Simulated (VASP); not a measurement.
# BN: relaxation of the cell

BN, F-43m (no. 216), 2 atoms in the cell. PBEsol; PAW potentials N, B (PBE set).

## Input

INCAR.step1:
```
PREC = Accurate
ENCUT = 720
EDIFF = 1E-8
ISMEAR = 0
SIGMA = 0.02
LREAL = F
LASPH = T
ALGO = Normal
NELM = 120
LWAVE = F
LCHARG = F
GGA = PS
IBRION = 2
ISIF = 3
NSW = 60
EDIFFG = -0.005
KPAR = 2
```

INCAR.step2, as INCAR.step1 but for:
```
- IBRION = 2
- EDIFFG = -0.005
+ IBRION = 1
+ EDIFFG = -0.001
```

KPOINTS:
```
k-points
0
Gamma
  14 14 14
```

POSCAR.step1:
```
BN
1.0
    0.0000000000      1.8130010000      1.8130010000
    1.8130010000      0.0000000000      1.8130010000
    1.8130010000      1.8130010000      0.0000000000
N B
1 1
Direct
    0.2500000000      0.2500000000      0.2500000000
    0.0000000000      0.0000000000      0.0000000000
```

Commands (each step's output is kept before the next begins):
```
cat potpaw_PBE.64/N/POTCAR potpaw_PBE.64/B/POTCAR > POTCAR
cp INCAR.step1 INCAR
cp POSCAR.step1 POSCAR
mpirun -np 2 vasp_std > vasp.out
cp CONTCAR POSCAR
cp INCAR.step2 INCAR
mpirun -np 2 vasp_std > vasp.out
```

## Result

- Volume (A^3): 11.731
- Pressure left (GPa): 0.00
- Ionic steps: 6
- SCF steps in all: 51

Ionic steps (each pass sets up its plane waves anew for its first cell):

| Pass | Step | Energy (eV) | Volume (A^3/atom) | Pressure (GPa) | SCF steps |
|---|---|---|---|---|---|
| 1 | 1 | -18.35233 | 5.9593 | -5.96 | 14 |
| 1 | 2 | -18.35194 | 5.7701 | 6.61 | 8 |
| 1 | 3 | -18.35584 | 5.8662 | -0.01 | 8 |
| 2 | 4 | -18.35539 | 5.8662 | -0.03 | 14 |
| 2 | 5 | -18.35539 | 5.8652 | 0.04 | 4 |
| 2 | 6 | -18.35539 | 5.8657 | 0.00 | 3 |

The volume after each pass is 5.8662, 5.8657 A^3/atom.

VASP 6.6.1 took 12 s on 2 cores (Intel Xeon 6975P-C (Granite Rapids)), a shared host.
